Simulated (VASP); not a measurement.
# NbAl3N in VASP: notebook

NbAl3N is run at these levels: PBE; tasks: single point.

All numbers are computed with VASP 6.6.1; they aren't measurements. Logs are shortened: lines on timing, memory, paths and dates and some standing lists are left out, and cuts for length are marked.

### Step 1. The cell of the first run

The cell holds a slab with vacuum, 10 atoms: a = 5.105 Å, b = 5.105 Å, c = 22.182 Å, α = 90.00°, β = 90.00°, γ = 64.50°.

### Step 2. Single point, PBE

INCAR

```
SYSTEM = NbAl3N
ALGO = Normal
DIPOL = 0.5 0.5 0.325
EDIFF = 1E-6
ENCUT = 520
GGA = PE
GGA_COMPAT = .False.
IDIPOL = 3
ISIF = 2
ISMEAR = 0
LASPH = .True.
LCHARG = .True.
LDIPOL = .True.
LELF = .True.
LREAL = .False.
LVACPOTAV = .True.
LVHAR = .True.
LWAVE = .False.
NBANDS = 38
NELM = 120
NELMDL = -8
PREC = Accurate
SIGMA = 0.1
```

KPOINTS

```
k-points
0
Gamma
  6 6 1
  0 0 0
```

POSCAR

```
NbAl3N
1.0
    5.1050443420      0.0000000000      0.0000000000
    2.1979512388      4.6076553783      0.0000000000
    0.0000000000      0.0000000000     22.1818332812
Al Nb N
6 2 2
Direct
    0.5000000000      0.0000000000      0.1803277461
    0.0000000000      0.5000000000      0.1803277461
    0.0000000000      0.0000000000      0.2417303516
    0.0000000000      0.5000000000      0.3077292631
    0.5000000000      0.0000000000      0.3077292631
    0.5000000000      0.5000000000      0.3688528886
    0.5000000000      0.5000000000      0.2417303516
    0.0000000000      0.0000000000      0.3613157758
    0.1257111677      0.2500000000      0.5311478601
    0.3742888323      0.2500000000      0.5311478601
```

Potentials or basis: VASP PAW PBE potentials, release 64 (Al, Nb_sv, N).

The run is started by

```
$ cat potpaw_PBE.64/Al/POTCAR potpaw_PBE.64/Nb_sv/POTCAR potpaw_PBE.64/N/POTCAR > POTCAR
$ mpirun -np 1 vasp_std > vasp.out
```

OUTCAR:

```text
SYSTEM = NbAl3N
   EDIFF = 1E-6
   ENCUT = 520
   GGA = PE
   ISIF = 2
   ISMEAR = 0
   LASPH = .True.
   LREAL = .False.
   NELM = 120
   NELMDL = -8
   PREC = Accurate

 ion  position               nearest neighbor table
   1  0.500  0.000  0.180-   2 2.72   2 2.72   5 2.83   7 2.89   7 2.89   3 2.89   3 2.89
   2  0.000  0.500  0.180-   1 2.72   1 2.72   4 2.83   3 2.89   3 2.89   7 2.89   7 2.89
   3  0.000  0.000  0.242-   8 2.65   7 2.72   7 2.72   2 2.89   2 2.89   1 2.89   1 2.89   4 2.94
                             4 2.94   5 2.94   5 2.94
   4  0.000  0.500  0.308-   5 2.72   5 2.72   8 2.82   8 2.82   2 2.83   6 2.89   6 2.89   3 2.94
                             3 2.94   7 2.94   7 2.94
   5  0.500  0.000  0.308-   4 2.72   4 2.72   8 2.82   8 2.82   1 2.83   6 2.89   6 2.89   7 2.94
                             7 2.94   3 2.94   3 2.94
   6  0.500  0.500  0.369-   8 2.73   8 2.73   7 2.82   5 2.89   5 2.89   4 2.89   4 2.89
   7  0.500  0.500  0.242-   3 2.72   3 2.72   6 2.82   1 2.89   1 2.89   2 2.89   2 2.89   5 2.94
                             5 2.94   4 2.94   4 2.94
   8  0.000  0.000  0.361-   3 2.65   6 2.73   6 2.73   4 2.82   4 2.82   5 2.82   5 2.82
   9  0.126  0.250  0.531-  10 1.27
  10  0.374  0.250  0.531-   9 1.27

  LATTYP: Found a base centered orthorhombic cell.
 ALAT       =     5.4480894262
 B/A-ratio  =     1.5849700078
 C/A-ratio  =     4.0714884698

  Lattice vectors:

 A1 = (  -2.1979512388,  -4.6076553783,   0.0000000000)
 A2 = (   5.1050443420,   0.0000000000,   0.0000000000)
 A3 = (   0.0000000000,   0.0000000000,  22.1818332812)

Analysis of symmetry for initial positions (statically):
=====================================================================
 Subroutine PRICEL returns:
 Original cell was already a primitive cell.

 Routine SETGRP: Setting up the symmetry group for a
 base centered orthorhombic supercell.

 Subroutine GETGRP returns: Found  1 space group operations
 (whereof  1 operations were pure point group operations)
 out of a pool of  8 trial point group operations.

The static configuration has the point symmetry C_1 .

Analysis of symmetry for dynamics (positions and initial velocities):
=====================================================================
 Subroutine PRICEL returns:
 Original cell was already a primitive cell.

 Routine SETGRP: Setting up the symmetry group for a
 base centered orthorhombic supercell.

 Subroutine GETGRP returns: Found  1 space group operations
 (whereof  1 operations were pure point group operations)
 out of a pool of  8 trial point group operations.

The dynamic configuration has the point symmetry C_1 .

 Subroutine INISYM returns: Found  1 space group operations
 (whereof  1 operations are pure point group operations),
 and found     1 'primitive' translations

----------------------------------------------------------------------------------------

                                     Primitive cell

  volume of cell :     521.7674

  direct lattice vectors                    reciprocal lattice vectors
     5.105044342  0.000000000  0.000000000     0.195884684 -0.093441230  0.000000000
     2.197951239  4.607655378  0.000000000     0.000000000  0.217030120  0.000000000
     0.000000000  0.000000000 22.181833281     0.000000000  0.000000000  0.045081937

  length of vectors
     5.105044342  5.105044342 22.181833281     0.217030120  0.217030120  0.045081937

  position of ions in fractional coordinates (direct lattice)
     0.500000000  0.000000000  0.180327746
     1.000000000  0.500000000  0.180327746
     0.000000000  0.000000000  0.241730352
     1.000000000  0.500000000  0.307729263
     0.500000000  0.000000000  0.307729263
     0.500000000  0.500000000  0.368852889
     0.500000000  0.500000000  0.241730352
     0.000000000  0.000000000  0.361315776
     0.125711168  0.250000000  0.531147860
     0.374288832  0.250000000  0.531147860

  ion indices of the primitive-cell ions
   primitive index   ion index
                 1           1
                 2           2
                 3           3
                 4           4
                 5           5
                 6           6
                 7           7
                 8           8
                 9           9
                10          10

----------------------------------------------------------------------------------------

 KPOINTS: k-points

Automatic generation of k-mesh.
 Grid dimensions read from file:
 generate k-points for:    6    6    1

 Generating k-lattice:

  Cartesian coordinates                     Fractional coordinates (reciprocal lattice)
     0.032647447 -0.015573538  0.000000000     0.166666667 -0.000000000  0.000000000
     0.000000000  0.036171687  0.000000000     0.000000000  0.166666667  0.000000000
     0.000000000  0.000000000  0.045081937     0.000000000  0.000000000  1.000000000

  Length of vectors
     0.036171687  0.036171687  0.045081937

  Shift w.r.t. Gamma in fractional coordinates (k-lattice)
     0.000000000  0.000000000  0.000000000

 Subroutine IBZKPT returns following result:
 ===========================================

 Found     20 irreducible k-points:

 Following reciprocal coordinates:
            Coordinates               Weight
  0.000000  0.000000  0.000000      1.000000
  0.166667  0.000000  0.000000      2.000000
  0.000000 -0.166667  0.000000      2.000000
  0.333333 -0.000000  0.000000      2.000000
  0.000000 -0.333333  0.000000      2.000000
  0.500000 -0.000000  0.000000      1.000000
[... 12 lines left out ...]
 -0.333333  0.333333  0.000000      2.000000
  0.500000  0.500000  0.000000      1.000000
   k-points           NKPTS =     20   k-points in BZ     NKDIM =     20   number of bands    NBANDS=     38
   number of dos      NEDOS =    301   number of ions     NIONS =     10
   total plane-waves  NPLWV = 268800
   dimension x,y,z NGX =    40 NGY =   40 NGZ =  168
   dimension x,y,z NGXF=    80 NGYF=   80 NGZF=  336
   ions per type =               6   2   2
   NGX,Y,Z   is equivalent  to a cutoff of  13.03, 13.03, 12.59 a.u.
   NGXF,Y,Z  is equivalent  to a cutoff of  26.05, 26.05, 25.18 a.u.
 SYSTEM =  NbAl3N
   PREC   = accura    normal or accurate (medium, high low for compatibility)
   ISTART =      0    job   : 0-new  1-cont  2-samecut
   ICHARG =      2    charge: 1-file 2-atom 10-const
   ISPIN  =      1    spin polarized calculation?
   LNONCOLLINEAR =      F non collinear calculations
   LSORBIT =      F    spin-orbit coupling
   LASPH  =      T    aspherical Exc in radial PAW
   ENCUT  =  520.0 eV  38.22 Ry    6.18 a.u.   9.49  9.49 41.24*2*pi/ulx,y,z
   NELM   =    120;   NELMIN=  2; NELMDL= -8     # of ELM steps
   EDIFF  = 0.1E-05   stopping-criterion for ELM
   LREAL  =      F    real-space projection
   EDIFFG = 0.1E-04   stopping-criterion for IOM
   NSW    =      0    number of steps for IOM
   IBRION =     -1    ionic relax: 0-MD 1-quasi-New 2-CG
   NFREE  =      0    steps in history (QN), initial steepest desc. (CG)
   ISIF   =      2    stress and relaxation
   ISYM   =      2    0-nonsym 1-usesym 2-fastsym
   POTIM  = 0.5000    time-step for ionic-motion
   TEBEG  =    0.0;   TEEND  =   0.0 temperature during run
   PSTRESS=    0.0 pullay stress
   NELECT =      54.0000    total number of electrons
   NUPDOWN=      -1.0000    fix difference up-down
   EMIN   =  10.00;   EMAX   =-10.00  energy-range for DOS
   EFERMI =   0.00;   METHOD = LEGACY
   ISMEAR =     0;   SIGMA  =   0.10  broadening in eV -4-tet -1-fermi 0-gaus
   EFERMI_NEDOS =   21; number of points for ismear=-14 and -15
   IALGO  =     38    algorithm
   IMIX   =      4    mixing-type and parameters
     AMIX     =   0.40;   BMIX     =  1.00
     AMIX_MAG =   1.60;   BMIX_MAG =  1.00
  volume/ion in A,a.u.               =      52.18       352.11
  Fermi-wavevector in a.u.,A,eV,Ry     =   0.768624  1.452488  8.038082  0.590782
  Thomas-Fermi vector in A             =   1.869437
   LORBIT       =      0    0 simple, 1 ext, 2 COOP (PROOUT), +10 PAW based schemes
   GGA     = PE    functional components
   LHFCALC =     F    Hartree Fock is set to
   AEXX    =    0.0000 exact exchange contribution
   IVDW    =     0    specifies the selected vdW correction
   LEPSILON=     F    determine dielectric tensor
   LRPA    =     F    only Hartree local field effects (RPA)
 non-spin polarized calculation
 Gauss-broadening in eV      SIGMA  =   0.10
  energy-cutoff  :      520.00
  volume of cell :      521.77
 maximum number of plane-waves:     14096
 NGX is ok and might be reduce to    40
   NGX = 19   NGY = 19   NGZ = 83

 dipolmoment           0.000000      0.000000     -0.016365 electrons x Angstroem

 number of electron      54.0000000 magnetization

 dipolmoment           0.000000      0.000000      0.050843 electrons x Angstroem

 Free energy of the ion-electron system (eV)
  ---------------------------------------------------
  ext. energy  EPLUGINS =         0.00000000
  ---------------------------------------------------
  free energy    TOTEN  =       -55.75254985 eV

  energy without entropy =      -55.73231542  energy(sigma->0) =      -55.74243264

 E-fermi :  -0.6323     XC(G=0):  -4.3203

 val. band max:       -0.6974491438   @ k =   0.5000   0.5000   0.0000
 cond. band min:      -0.6303915774   @ k =   0.1667   0.0000   0.0000
 fundamental gap:      0.0670575664
 Fermi energy:        -0.6323189968

 k-point     1 :       0.0000    0.0000    0.0000
  band No.  band energies     occupation
      1     -55.2642      2.00000
      2     -55.1120      2.00000
      3     -31.5415      2.00000
      4     -31.2951      2.00000
      5     -31.2772      2.00000
      6     -31.2553      2.00000
[... 30 lines left out ...]
     37       2.2453      0.00000
     38       2.4132      0.00000
[... 777 lines left out ...]
     37       2.8028      0.00000
     38       3.0288      0.00000

------------------------ aborting loop because EDIFF is reached ----------------------------------------

  FORCE on cell =-STRESS in cart. coord.  units (eV):
  Direction    XX          YY          ZZ          XY          YZ          ZX
  --------------------------------------------------------------------------------------
  -------------------------------------------------------------------------------------
  Total      -21.7070181     -5.1776407     -2.5074283     -0.3039447     -0.0471007     -0.0693980
  in kB      -66.6551647    -15.8988440     -7.6994935     -0.9333149     -0.1446308     -0.2130986
  external PRESSURE =     -30.0845007 kB  Pullay stress =       0.0000000 kB

 VOLUME and BASIS-vectors are now :
 -----------------------------------------------------------------------------
  energy-cutoff  :      520.00
  volume of cell :      521.77
      direct lattice vectors                 reciprocal lattice vectors
     5.105044342  0.000000000  0.000000000     0.195884684 -0.093441230  0.000000000
     2.197951239  4.607655378  0.000000000     0.000000000  0.217030120  0.000000000
     0.000000000  0.000000000 22.181833281     0.000000000  0.000000000  0.045081937

 POSITION                                       TOTAL-FORCE (eV/Angst)
 -----------------------------------------------------------------------------------
      2.55252      0.00000      4.00000         0.000569     -0.000614      0.900910
      1.09898      2.30383      4.00000        -0.001645      0.000249      0.901331
      0.00000      0.00000      5.36202        -0.000372      0.000773     -0.797397
      1.09898      2.30383      6.82600         0.002565     -0.003070      0.005039
      2.55252      0.00000      6.82600         0.000543      0.004153      0.003172
      3.65150      2.30383      8.18183        -0.000159      0.001603     -0.012653
      3.65150      2.30383      5.36202         0.006791      0.001041     -1.026941
      0.00000      0.00000      8.01465         0.005786      0.007261      0.039008
      1.19125      1.15191     11.78183        12.771866     -0.018833     -0.007631
      2.46025      1.15191     11.78183       -12.785943      0.007436     -0.004837
 -----------------------------------------------------------------------------------
    total drift:                                0.000020      0.000034     -0.000479

  FREE ENERGIE OF THE ION-ELECTRON SYSTEM (eV)
  ---------------------------------------------------
  free  energy   TOTEN  =       -55.7525498504 eV

  energy  without entropy=      -55.7323154211  energy(sigma->0) =      -55.74243264

 vacuum level on the upper side and lower side of the slab         3.841         3.450
```

Wall time 22 min (1 thread of Oxide Virtual Turin-like, shared host); peak memory 0.73 GiB.

Results:

- Free energy: -55.7525 eV
- Largest force: 12.786 eV/Å
- Band gap on the k mesh: zero (bands 27 and 28 overlap by 0.13 eV)

Forces in eV/Å, atoms in the order of the input:
```
Al    0.001  -0.001   0.901
Al   -0.002   0.000   0.901
Al    0.000   0.001  -0.797
Al    0.003  -0.003   0.005
Al    0.001   0.004   0.003
Al    0.000   0.002  -0.013
Nb    0.007   0.001  -1.027
Nb    0.006   0.007   0.039
N    12.772  -0.019  -0.008
N   -12.786   0.007  -0.005
```

Levels at points of the mesh, in eV from the Fermi level:
| k point | band 24 | band 25 | band 26 | band 27 | band 28 | band 29 | band 30 | band 31 |
| --- | --- | --- | --- | --- | --- | --- | --- | --- |
| (0.00, 0.00, 0.00) | -1.16 | -0.91 | -0.64 | -0.28 | -0.08 | 0.62 | 0.85 | 0.87 |
| (0.50, 0.00, 0.00) | -0.71 | -0.57 | -0.48 | -0.18 | 0.57 | 0.67 | 0.71 | 0.80 |
| (0.00, 0.50, 0.00) | -0.71 | -0.57 | -0.48 | -0.18 | 0.61 | 0.69 | 0.86 | 0.95 |
| (0.50, 0.50, 0.00) | -0.82 | -0.21 | -0.07 | 0.04 | 0.14 | 0.31 | 0.61 | 0.69 |

[end of part 1 of 2]

The gap in the log of VASP goes by the Fermi energy; the results here count the filled bands.